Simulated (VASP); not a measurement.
# LaBi: electronic free energy of the static lattice less the lowest against volume, fitted and tested on a withheld row

System: LaBi, 1 La and 1 Bi in the cell, space group Fm-3m. From the study “A VASP study of LaBi (LDA): structure first, properties next”.

Method: LDA; plane waves and PAW (La, Bi_d) (VASP 6.6.1). Settings shared by all rows: PAW datasets (La, Bi_d), PAW release LDA 64, 7×7×7 k-mesh, ENCUT 400 eV, ISMEAR 1, SIGMA 0.2 eV. The k-sampling is coarse for a metal, so the Fermi level, pressures and the shape of the cell carry errors. No search among competing phases was made, and a listed structure need not be the one stable at ambient conditions. All values are for a static lattice at zero temperature.

Each row is one run; the cell is scaled evenly and the fractional positions agree within 0.0002.

Computed values, one withheld:

```tsv
volume (Å³/atom)	electronic free energy of the static lattice less the lowest (meV/atom)
32.322	25.17
33.009	10.95
33.697	?
34.385	0.00
35.072	2.13
35.76	8.67
36.448	19.14
```

Choose a law, fit it, and give the withheld electronic free energy of the static lattice less the lowest (volume = 33.697 Å³/atom).

**Law.** Energy against volume follows the Birch–Murnaghan form, which is a polynomial in the Eulerian strain: third order, a cubic in t = (V/34.385)^(−2/3) − 1. In symbols, E = c0 + c1 t + c2 t² + c3 t³, with electronic free energy of the static lattice less the lowest in meV/atom.

**Fit.** Least squares on 6 rows gives c0 = 0.0025794, c1 = 16.4736, c2 = 13705.7 and c3 = 2287.32.

```tsv
volume (Å³/atom)	t	computed	fit	computed − fit
32.322	0.042111	25.17	25.172	-0.002
33.009	0.027601	10.95	10.946	0.004
34.385	0	0.00	0.003	-0.003
35.072	-0.013102	2.13	2.134	-0.004
35.76	-0.025801	8.67	8.662	0.008
36.448	-0.038099	19.14	19.143	-0.003
```

The slope vanishes at t = -6.01e-4, so the minimum lies at V = 34.385 × (1 + t)^(−3/2) = 34.42 Å³/atom. There B = V d²E/dV² = (4/9)(1 + t)² (d²E/dt²) / V = 56.6 GPa.

**Prediction.** At volume = 33.697 Å³/atom, t = 0.013566, so the law predicts 2.754 meV/atom. The computed value is 2.76 meV/atom, within one unit of its last digit of the prediction. The row lies between fitted rows, so this is an interpolation. The miss is of the size of the rounding of the printed values.

Wall times in the study that this comes from, which may hold more runs than are used here (VASP, SCF, LDA, LaBi, 2 atoms, k-mesh 7×7×7, cutoff 400 eV): 6 runs, 15 to 18 s each, on 2 MPI ranks of Intel Xeon Platinum 8488C (Sapphire Rapids), shared host.

[Lines on the potential files, build, host, timing and source positions are cut from VASP's logs without a mark.]

[Logs are printed without paths, hosts, clocks, repeated set-up lines and the standing remarks that a program may print on its own settings, such as how far it seeks lower states.]

[Hosts, paths, dates, database ids (printed as entryN), source tags and the programs' standing remarks are cut or masked in the printed files.]

[A measured line is paired with the nearest computed mode of its activity, which favours agreement.]

[In band tables of VASP the shares of atoms and orbitals are scaled to a sum of 1 inside the atoms' spheres.]
